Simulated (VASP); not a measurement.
# NbInO4 (P2/c) in VASP: single point with LDA

Aim: the single point of NbInO4 with LDA.

Program: VASP 6.6.1. These are calculated values, not measurements. Logs are shortened: lines on timing, memory, paths and dates and some standing lists are left out, and cuts for length are marked.

### 1 The cell of the first run

Symmetry: P2/c, No. 13, monoclinic system. The conventional cell has a = 4.835 Å, b = 5.771 Å, c = 5.144 Å, α = 90.00°, β = 91.13°, γ = 90.00°. Within 2.5 Å of Nb (site symmetry 2) lie 6 O at 1.88 to 2.14 Å. In (site symmetry 2) has 6 O at 2.11 to 2.23 Å within 2.8 Å. Within 2.5 Å of O (site symmetry 1) lie 1 Nb at 1.88 Å and 2 In at 2.15 to 2.23 Å. O (site symmetry 1) has 2 Nb at 1.98 to 2.14 Å and 1 In at 2.11 Å and 1 O at 2.48 Å within 2.6 Å.

### 2 Single point, LDA, non-collinear spin, zero start, spin-orbit coupling

File INCAR:

```
ALGO     = Normal         # electronic algorithm
EDIFF    = 1E-6           # SCF threshold, eV
ENCUT    = 520            # plane-wave cutoff, eV
GGA_COMPAT= F            
ISIF     = 2              # what is computed and relaxed
ISMEAR   = 0              # smearing method
KPAR     = 4            
LASPH    = T              # aspherical terms in the spheres
LCHARG   = F              # write CHGCAR
LMAXMIX  = 4              # l up to which the mixer works
LNONCOLLINEAR= T              # non-collinear magnetism
LORBIT   = 11             # projections on sites
LORBMOM  = T            
LREAL    = F              # projectors in reciprocal space
LSORBIT  = T              # spin-orbit coupling
LWAVE    = F              # write WAVECAR
MAGMOM   = 0 0 0 0 0 0 0 0 0 0 0 0 0 0 0 0 0 0 0 0 0 0 0 0 0 0 0 0 0 0 0 0 0 0 0 0 # initial moments
NBANDS   = 122            # bands
NELM     = 150            # most SCF steps
PREC     = Accurate       # precision mode
SIGMA    = 0.02           # smearing width, eV
```

File KPOINTS:

```
k-points
0
Gamma
  4 4 4
```

File POSCAR:

```
NbInO4
1.0
    4.8355000000      0.0000000000      0.0000000000
    0.0000000000      5.7709000000      0.0000000000
   -0.1014445258      0.0000000000      5.1429996119
Nb In O
2 2 8
Direct
    0.0000000000      0.1767817632      0.2500000000
    0.0000000000      0.8232182368      0.7500000000
    0.5000000000      0.6811457763      0.2500000000
    0.5000000000      0.3188542237      0.7500000000
    0.2594933614      0.6182205079      0.9012665592
    0.7405066386      0.6182205079      0.5987334408
    0.7405066386      0.3817794921      0.0987334408
    0.2594933614      0.3817794921      0.4012665592
    0.2150862139      0.8984237448      0.4384010785
    0.7849137861      0.8984237448      0.0615989215
    0.7849137861      0.1015762552      0.5615989215
    0.2150862139      0.1015762552      0.9384010785
```

Potentials or basis: VASP PAW LDA potentials, release 64 (Nb_sv, In_d, O).

On the command line:

```bash
$ cat potpaw_LDA.64/Nb_sv/POTCAR potpaw_LDA.64/In_d/POTCAR potpaw_LDA.64/O/POTCAR > POTCAR
$ mpirun -np 4 vasp_ncl > vasp.out
```

OUTCAR:

```text
EDIFF = 1E-6
   ENCUT = 520
   ISIF = 2
   ISMEAR = 0
   LASPH = T
   LNONCOLLINEAR = T
   LORBIT = 11
   LREAL = F
   LSORBIT = T
   NELM = 150
   PREC = Accurate

 ion  position               nearest neighbor table
   1  0.000  0.177  0.250-   7 1.88   8 1.88  11 1.98  12 1.98   9 2.14  10 2.14
   2  0.000  0.823  0.750-   5 1.88   6 1.88   9 1.98  10 1.98  11 2.14  12 2.14
   3  0.500  0.681  0.250-   9 2.11  10 2.11   5 2.15   6 2.15   7 2.23   8 2.23   4 3.31   4 3.31

   4  0.500  0.319  0.750-  11 2.11  12 2.11   7 2.15   8 2.15   5 2.23   6 2.23   3 3.31   3 3.31

   5  0.259  0.618  0.901-   2 1.88   3 2.15   4 2.23
   6  0.741  0.618  0.599-   2 1.88   3 2.15   4 2.23
   7  0.741  0.382  0.099-   1 1.88   4 2.15   3 2.23
   8  0.259  0.382  0.401-   1 1.88   4 2.15   3 2.23
   9  0.215  0.898  0.438-   2 1.98   3 2.11   1 2.14
  10  0.785  0.898  0.062-   2 1.98   3 2.11   1 2.14
  11  0.785  0.102  0.562-   1 1.98   4 2.11   2 2.14
  12  0.215  0.102  0.938-   1 1.98   4 2.11   2 2.14

  LATTYP: Found a simple monoclinic cell.
 ALAT       =     4.8355000000
 B/A-ratio  =     1.1934443181
 C/A-ratio  =     1.0637989867
 COS(beta)  =    -0.0197209420

  Lattice vectors:

 A1 = (   4.8355000000,   0.0000000000,   0.0000000000)
 A2 = (   0.0000000000,   5.7709000000,   0.0000000000)
 A3 = (  -0.1014445258,   0.0000000000,   5.1429996119)

Analysis of symmetry for initial positions (statically):
=====================================================================
 Subroutine PRICEL returns:
 Original cell was already a primitive cell.

 Routine SETGRP: Setting up the symmetry group for a
 simple monoclinic supercell.

 Subroutine GETGRP returns: Found  4 space group operations
 (whereof  2 operations were pure point group operations)
 out of a pool of  4 trial point group operations.

The static configuration has the point symmetry S_2 .
 The point group associated with its full space group is C_2h.

Analysis of symmetry for dynamics (positions and initial velocities):
=====================================================================
 Subroutine PRICEL returns:
 Original cell was already a primitive cell.

 Routine SETGRP: Setting up the symmetry group for a
 simple monoclinic supercell.

 Subroutine GETGRP returns: Found  4 space group operations
 (whereof  2 operations were pure point group operations)
 out of a pool of  4 trial point group operations.

The dynamic configuration has the point symmetry S_2 .
[... 3043 lines left out ...]
  1         0.000   0.000   0.000
  2         0.000   0.000   0.000
  3         0.000   0.000   0.000
  4         0.000   0.000   0.000
  5        -0.000   0.000  -0.000
  6         0.000   0.000   0.000
  7        -0.000   0.000  -0.000
  8         0.000   0.000   0.000
  9         0.000   0.000   0.000
 10        -0.000   0.000  -0.000
 11         0.000   0.000   0.000
 12        -0.000   0.000  -0.000
 ----------------------------------------
            0.000   0.000   0.000

 Spin-Orbit-Coupling matrix elements

 Ion:    1  E_soc:     -0.1662361
 l=   1
     0.0000000    -0.0265959    -0.0265963
    -0.0265959     0.0000000    -0.0265579
    -0.0265963    -0.0265579     0.0000000
 l=   2
     0.0000000    -0.0002382     0.0000000    -0.0002390    -0.0009029
    -0.0002382     0.0000000    -0.0006509    -0.0002342    -0.0002067
     0.0000000    -0.0006509     0.0000000    -0.0006736     0.0000000
    -0.0002390    -0.0002342    -0.0006736     0.0000000    -0.0002225
    -0.0009029    -0.0002067     0.0000000    -0.0002225     0.0000000
 l=   3
     0.0000000     0.0000000     0.0000000     0.0000000     0.0000000     0.0000000     0.0000000
     0.0000000     0.0000000     0.0000000     0.0000000     0.0000000     0.0000000     0.0000000
     0.0000000     0.0000000     0.0000000     0.0000000     0.0000000     0.0000000     0.0000000
     0.0000000     0.0000000     0.0000000     0.0000000     0.0000000     0.0000000     0.0000000
[... 209 lines left out ...]
 l=   2
     0.0000000     0.0000000     0.0000000     0.0000000     0.0000000
     0.0000000     0.0000000     0.0000000     0.0000000     0.0000000
     0.0000000     0.0000000     0.0000000     0.0000000     0.0000000
     0.0000000     0.0000000     0.0000000     0.0000000     0.0000000
     0.0000000     0.0000000     0.0000000     0.0000000     0.0000000
 l=   3
     0.0000000     0.0000000     0.0000000     0.0000000     0.0000000     0.0000000     0.0000000
     0.0000000     0.0000000     0.0000000     0.0000000     0.0000000     0.0000000     0.0000000
     0.0000000     0.0000000     0.0000000     0.0000000     0.0000000     0.0000000     0.0000000
     0.0000000     0.0000000     0.0000000     0.0000000     0.0000000     0.0000000     0.0000000
     0.0000000     0.0000000     0.0000000     0.0000000     0.0000000     0.0000000     0.0000000
     0.0000000     0.0000000     0.0000000     0.0000000     0.0000000     0.0000000     0.0000000
     0.0000000     0.0000000     0.0000000     0.0000000     0.0000000     0.0000000     0.0000000

 total charge

# of ion       s       p       d       tot
------------------------------------------
    1        2.220   6.146   2.103  10.469
    2        2.220   6.146   2.103  10.469
    3        0.630   0.657  10.071  11.358
    4        0.630   0.657  10.071  11.358
    5        1.561   3.467   0.000   5.028
    6        1.561   3.467   0.000   5.028
    7        1.561   3.467   0.000   5.028
    8        1.561   3.467   0.000   5.028
    9        1.553   3.485   0.000   5.037
   10        1.553   3.485   0.000   5.037
   11        1.553   3.485   0.000   5.037
   12        1.553   3.485   0.000   5.037
--------------------------------------------------
tot         18.155  41.411  24.349  83.915

 magnetization (x)

# of ion       s       p       d       tot
------------------------------------------
    1        0.000   0.000   0.000   0.000
    2        0.000   0.000   0.000   0.000
    3        0.000   0.000   0.000   0.000
    4        0.000   0.000   0.000   0.000
    5       -0.000  -0.000   0.000  -0.000
    6        0.000   0.000   0.000   0.000
    7       -0.000  -0.000   0.000  -0.000
    8        0.000   0.000   0.000   0.000
    9       -0.000   0.000   0.000  -0.000
   10        0.000  -0.000   0.000   0.000
   11       -0.000   0.000   0.000  -0.000
   12        0.000  -0.000   0.000   0.000
--------------------------------------------------
tot         -0.000   0.000   0.000  -0.000

 magnetization (y)

# of ion       s       p       d       tot
------------------------------------------
    1       -0.000  -0.000  -0.000  -0.000
    2       -0.000  -0.000  -0.000  -0.000
    3       -0.000  -0.000  -0.000  -0.000
    4       -0.000  -0.000  -0.000  -0.000
    5        0.000   0.000   0.000   0.000
    6        0.000   0.000   0.000   0.000
    7        0.000   0.000   0.000   0.000
    8        0.000   0.000   0.000   0.000
    9       -0.000  -0.000   0.000  -0.000
   10       -0.000  -0.000   0.000  -0.000
   11       -0.000  -0.000   0.000  -0.000
   12       -0.000  -0.000   0.000  -0.000
--------------------------------------------------
tot         -0.000   0.000  -0.000  -0.000

 magnetization (z)

# of ion       s       p       d       tot
------------------------------------------
    1        0.000   0.000   0.000   0.000
    2        0.000   0.000   0.000   0.000
    3        0.000   0.000   0.000   0.000
    4        0.000   0.000   0.000   0.000
    5       -0.000   0.000   0.000   0.000
    6        0.000  -0.000   0.000  -0.000
    7       -0.000   0.000   0.000   0.000
    8        0.000  -0.000   0.000  -0.000
    9        0.000  -0.000   0.000   0.000
   10       -0.000   0.000   0.000  -0.000
   11        0.000  -0.000   0.000   0.000
   12       -0.000   0.000   0.000  -0.000
--------------------------------------------------
tot          0.000   0.000   0.000   0.000
```

Run time: 5.6 min. Hardware: 4 MPI ranks of Intel Xeon 6975P-C (Granite Rapids), shared host; peak memory 0.87 GiB.

What came out:

```yaml
Free_energy: -102.8192 eV
Pressure: -3.6 GPa
Largest_force: 0.080 eV/Å
Net_moment: 0.00 μB per cell
Valence_electrons_inside_the_program's_atomic_spheres: Nb 10.47; In 11.36; O 5.03, 5.04 (each value once)
```

Forces on the atoms (eV/Å):
```
Nb   0.000 -0.055  0.000
Nb   0.000  0.055  0.000
In   0.000 -0.049  0.000
In   0.000  0.049  0.000
O    0.015  0.049 -0.008
O   -0.015  0.049  0.008
O   -0.015 -0.049  0.008
O    0.015 -0.049 -0.008
O   -0.079 -0.009 -0.001
O    0.079 -0.009  0.001
O    0.079  0.009  0.001
O   -0.079  0.009 -0.001
```

Stress tensor (GPa, compression positive):
```
-3.49  0.00  0.24
 0.00 -3.35  0.00
 0.24  0.00 -4.01
```

Moments on the atoms (μB; x, y, z):
```
Nb  0.00 0.00 0.00
Nb  0.00 0.00 0.00
In  0.00 0.00 0.00
In  0.00 0.00 0.00
O   0.00 0.00 0.00
O   0.00 0.00 0.00
O   0.00 0.00 0.00
O   0.00 0.00 0.00
O   0.00 0.00 0.00
O   0.00 0.00 0.00
O   0.00 0.00 0.00
O   0.00 0.00 0.00
```

Caveat: the cell stands under tension.
